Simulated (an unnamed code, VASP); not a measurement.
# Cu2O (Cuprite) in two plane-wave programs, part 2 of 3

One calculation is typed for both programs; each brings its own data sets. How far apart do they land? The cell is taken from a series of runs on this material, whose earlier steps may have relaxed, scaled, displaced or heated it; both programs get it as it stands.

VASP 6.6.1 and the unnamed code.

So far: Set-up; VASP: zone-centre phonons, LDA.

### Step 2. VASP: zone-centre phonons, LDA (continued)

Level of this step: LDA, no spin polarisation; plane waves and PAW (O, Cu) (VASP).

From OUTCAR (step 2):

```text
ion  position               nearest neighbor table
   1  0.000  0.000  0.000-   3 1.78   4 1.78   5 1.78   6 1.78
   2  0.500  0.500  0.500-   3 1.78   4 1.78   5 1.78   6 1.78
   3  0.250  0.250  0.250-   1 1.78   2 1.78
   4  0.250  0.750  0.750-   1 1.78   2 1.78
   5  0.750  0.750  0.250-   1 1.78   2 1.78
   6  0.750  0.250  0.750-   1 1.78   2 1.78

  LATTYP: Found a simple cubic cell.
 ALAT       =     4.1085071577

 Subroutine GETGRP returns: Found 48 space group operations
 (whereof 24 operations were pure point group operations)

The static configuration has the point symmetry T_d .
 The point group associated with its full space group is O_h .

 Found     35 irreducible k-points:

   k-points           NKPTS =     35   k-points in BZ     NKDIM =     35   number of bands    NBANDS=     34

   dimension x,y,z NGX =    36 NGY =   36 NGZ =   36
   dimension x,y,z NGXF=    72 NGYF=   72 NGZF=   72

   ENCUT  =  600.0 eV  44.10 Ry    6.64 a.u.   8.21  8.21  8.21*2*pi/ulx,y,z

   NELECT =      56.0000    total number of electrons

 k-points in reciprocal lattice and weights: Automatic mesh
   0.00000000  0.00000000  0.00000000       0.002
   0.12500000  0.00000000  0.00000000       0.012
   0.25000000  0.00000000  0.00000000       0.012
   0.37500000  0.00000000  0.00000000       0.012
   0.50000000  0.00000000  0.00000000       0.006
   0.12500000  0.12500000  0.00000000       0.023
   0.25000000  0.12500000  0.00000000       0.047
   0.37500000  0.12500000  0.00000000       0.047
   0.50000000  0.12500000  0.00000000       0.023
[...]
0.50000000  0.50000000  0.37500000       0.012
   0.50000000  0.50000000  0.50000000       0.002

 average (electrostatic) potential at core
       1 -72.3118       2 -72.3118       3 -66.0857       4 -66.0857       5 -66.0857
       6 -66.0857

  Total        3.5730641      3.5730641      3.5730641      0.0000000      0.0000000      0.0000000
  in kB       82.5466100     82.5466100     82.5466100      0.0000000      0.0000000      0.0000000
  external PRESSURE =      82.5466100 kB  Pullay stress =       0.0000000 kB

  energy-cutoff  :      600.00
  volume of cell :       69.35
[...]
2    -0.34025     0.91046    -0.34025
    3     0.34025    -0.34025     0.91046

 Eigenvectors and eigenvalues of the dynamical matrix
 ----------------------------------------------------

   1 f  =   22.466777 THz   141.162921 2PiTHz  749.411002 cm-1    92.915080 meV
             X         Y         Z           dx          dy          dz
      0.000000  0.000000  0.000000     0.307424   -0.334052    0.410124
      2.054254  2.054254  2.054254     0.307424   -0.334052    0.410124
      1.027127  1.027127  1.027127    -0.094577   -0.080516   -0.096829
      1.027127  3.081380  3.081380    -0.059729    0.060313    0.044000
      3.081380  3.081380  1.027127     0.093298    0.107359   -0.109027
      3.081380  1.027127  3.081380    -0.247604    0.248188   -0.249855

   2 f  =   22.466777 THz   141.162921 2PiTHz  749.411002 cm-1    92.915080 meV
             X         Y         Z           dx          dy          dz
      0.000000  0.000000  0.000000    -0.404320   -0.454256   -0.066925
      2.054254  2.054254  2.054254    -0.404320   -0.454256   -0.066925
      1.027127  1.027127  1.027127     0.220846    0.221940    0.213450
      1.027127  3.081380  3.081380    -0.017904    0.036724    0.028234
      3.081380  3.081380  1.027127     0.190188    0.191282   -0.179858
      3.081380  1.027127  3.081380     0.012754    0.006066    0.005358

   3 f  =   22.466777 THz   141.162921 2PiTHz  749.411002 cm-1    92.915080 meV
             X         Y         Z           dx          dy          dz
      0.000000  0.000000  0.000000     0.341054   -0.237408   -0.449023
      2.054254  2.054254  2.054254     0.341054   -0.237408   -0.449023
      1.027127  1.027127  1.027127     0.071631    0.084311    0.088950
      1.027127  3.081380  3.081380    -0.242818    0.240546    0.245185
      3.081380  3.081380  1.027127    -0.134063   -0.121383    0.136430
      3.081380  1.027127  3.081380    -0.037124    0.034852   -0.019805

   4 f  =   18.309983 THz   115.045016 2PiTHz  610.755292 cm-1    75.723971 meV
             X         Y         Z           dx          dy          dz
      0.000000  0.000000  0.000000    -0.143059   -0.476641    0.502342
      2.054254  2.054254  2.054254     0.143059    0.476641   -0.502342
      1.027127  1.027127  1.027127    -0.000000    0.000000   -0.000000
      1.027127  3.081380  3.081380     0.000000    0.000000   -0.000000
      3.081380  3.081380  1.027127    -0.000000   -0.000000    0.000000
      3.081380  1.027127  3.081380    -0.000000   -0.000000   -0.000000

   5 f  =   18.309983 THz   115.045016 2PiTHz  610.755292 cm-1    75.723971 meV
             X         Y         Z           dx          dy          dz
      0.000000  0.000000  0.000000     0.410734   -0.471383   -0.330296
      2.054254  2.054254  2.054254    -0.410734    0.471383    0.330296
      1.027127  1.027127  1.027127    -0.000000   -0.000000   -0.000000
      1.027127  3.081380  3.081380    -0.000000   -0.000000   -0.000000
      3.081380  3.081380  1.027127     0.000000    0.000000    0.000000
      3.081380  1.027127  3.081380     0.000000    0.000000    0.000000

   6 f  =   18.309983 THz   115.045016 2PiTHz  610.755292 cm-1    75.723971 meV
             X         Y         Z           dx          dy          dz
      0.000000  0.000000  0.000000     0.557523    0.224969    0.372233
      2.054254  2.054254  2.054254    -0.557523   -0.224969   -0.372233
      1.027127  1.027127  1.027127     0.000000    0.000000   -0.000000
      1.027127  3.081380  3.081380    -0.000000   -0.000000    0.000000
      3.081380  3.081380  1.027127    -0.000000    0.000000    0.000000
      3.081380  1.027127  3.081380    -0.000000   -0.000000    0.000000

   7 f  =   12.457352 THz    78.271851 2PiTHz  415.532532 cm-1    51.519445 meV
             X         Y         Z           dx          dy          dz
      0.000000  0.000000  0.000000    -0.000000   -0.000000    0.000000
      2.054254  2.054254  2.054254     0.000000   -0.000000    0.000000
      1.027127  1.027127  1.027127    -0.288675   -0.288675   -0.288675
      1.027127  3.081380  3.081380    -0.288675    0.288675    0.288675
      3.081380  3.081380  1.027127     0.288675    0.288675   -0.288675
      3.081380  1.027127  3.081380     0.288675   -0.288675    0.288675

   8 f  =    4.197285 THz    26.372321 2PiTHz  140.006365 cm-1    17.358569 meV
             X         Y         Z           dx          dy          dz
      0.000000  0.000000  0.000000     0.080087    0.135409   -0.211904
      2.054254  2.054254  2.054254     0.080087    0.135409   -0.211904
      1.027127  1.027127  1.027127    -0.114318   -0.196339    0.318587
      1.027127  3.081380  3.081380     0.073845   -0.393340    0.121586
      3.081380  3.081380  1.027127     0.406929    0.324908   -0.211498
      3.081380  1.027127  3.081380    -0.447402    0.127907   -0.014497

   9 f  =    4.197285 THz    26.372321 2PiTHz  140.006365 cm-1    17.358569 meV
             X         Y         Z           dx          dy          dz
      0.000000  0.000000  0.000000     0.188699   -0.179362   -0.043298
      2.054254  2.054254  2.054254     0.188699   -0.179362   -0.043298
      1.027127  1.027127  1.027127    -0.321534    0.224152    0.022423
      1.027127  3.081380  3.081380     0.226173   -0.240014   -0.441743
      3.081380  3.081380  1.027127    -0.215029    0.330658   -0.000542
      3.081380  1.027127  3.081380     0.119667   -0.133509    0.463625

  10 f  =    4.197285 THz    26.372321 2PiTHz  140.006365 cm-1    17.358569 meV
             X         Y         Z           dx          dy          dz
      0.000000  0.000000  0.000000    -0.166228   -0.138370   -0.151245
      2.054254  2.054254  2.054254    -0.166228   -0.138370   -0.151245
      1.027127  1.027127  1.027127    -0.314198   -0.355500   -0.336412
      1.027127  3.081380  3.081380     0.398204    0.053391    0.072480
      3.081380  3.081380  1.027127     0.057838    0.016536    0.412846
      3.081380  1.027127  3.081380     0.026168    0.425428    0.003954

  11 f  =    2.555044 THz    16.053815 2PiTHz   85.227093 cm-1    10.566808 meV
             X         Y         Z           dx          dy          dz
      0.000000  0.000000  0.000000     0.000000   -0.000000   -0.000000
      2.054254  2.054254  2.054254     0.000000   -0.000000   -0.000000
      1.027127  1.027127  1.027127    -0.180868   -0.226528    0.407396
      1.027127  3.081380  3.081380    -0.180868    0.226528   -0.407396
      3.081380  3.081380  1.027127     0.180868    0.226528    0.407396
      3.081380  1.027127  3.081380     0.180868   -0.226528   -0.407396

  12 f  =    2.555044 THz    16.053815 2PiTHz   85.227093 cm-1    10.566808 meV
             X         Y         Z           dx          dy          dz
      0.000000  0.000000  0.000000    -0.000000    0.000000    0.000000
      2.054254  2.054254  2.054254    -0.000000    0.000000    0.000000
      1.027127  1.027127  1.027127    -0.365996    0.339635    0.026361
      1.027127  3.081380  3.081380    -0.365996   -0.339635   -0.026361
      3.081380  3.081380  1.027127     0.365996   -0.339635    0.026361
      3.081380  1.027127  3.081380     0.365996    0.339635   -0.026361

  13 f  =    1.571741 THz     9.875538 2PiTHz   52.427628 cm-1     6.500195 meV
             X         Y         Z           dx          dy          dz
      0.000000  0.000000  0.000000     0.000000   -0.000000   -0.000000
      2.054254  2.054254  2.054254     0.000000   -0.000000   -0.000000
      1.027127  1.027127  1.027127    -0.218978    0.483647   -0.264669
      1.027127  3.081380  3.081380     0.218978    0.086060    0.132917
      3.081380  3.081380  1.027127     0.350730   -0.086060    0.264669
      3.081380  1.027127  3.081380    -0.350730   -0.483647   -0.132917
    [... 43 further lines ...]
      3.081380  3.081380  1.027127    -0.050823   -0.456837    0.104272
      3.081380  1.027127  3.081380    -0.050164   -0.456778    0.104213

 MACROSCOPIC STATIC DIELECTRIC TENSOR IONIC CONTRIBUTION
 ------------------------------------------------------
           1.500430    -0.000000    -0.000000
          -0.000000     1.500430     0.000000
          -0.000000     0.000000     1.500430
 ------------------------------------------------------

 ELASTIC MODULI CONTR FROM IONIC RELAXATION (kBar)
 Direction    XX          YY          ZZ          XY          YZ          ZX
 --------------------------------------------------------------------------------
 XX          -0.0000      0.0000      0.0000      0.0000     -0.0000     -0.0000
 YY           0.0000     -0.0000      0.0000      0.0000      0.0000      0.0000
 ZZ           0.0000      0.0000     -0.0000      0.0000      0.0000     -0.0000
 XY           0.0000      0.0000      0.0000  -1107.2213      0.0000     -0.0000
 YZ          -0.0000      0.0000      0.0000      0.0000  -1107.2213     -0.0000
 ZX          -0.0000      0.0000     -0.0000     -0.0000      0.0000  -1107.2213
 --------------------------------------------------------------------------------

 PIEZOELECTRIC TENSOR IONIC CONTR  for field in x, y, z        (C/m^2)
          XX          YY          ZZ          XY          YZ          ZX
  --------------------------------------------------------------------------------
  x    -0.00000     0.00000     0.00000    -0.00000     0.00000     0.00000
  y    -0.00000     0.00000    -0.00000     0.00000    -0.00000     0.00000
  z     0.00000    -0.00000     0.00000     0.00000    -0.00000    -0.00000
```

This run has no spin polarisation, so a moment on Cu, if there is one, isn't seen. With a direct gap this small, the dielectric response converges slowly with the mesh, so tensor and charges are uncertain; a mesh that holds the point of the least gap tends to give too large a tensor.

[end of part 2 of 3]

[Lines on the potential files, build, host, timing and source positions are cut from VASP's logs without a mark.]

[Logs are printed without paths, hosts, clocks, repeated set-up lines and the standing remarks that a program may print on its own settings, such as how far it seeks lower states.]

[Hosts, paths, dates, database ids (printed as entryN), source tags and the programs' standing remarks are cut or masked in the printed files.]

[VASP runs that did not converge can be left out without a line of their own.]
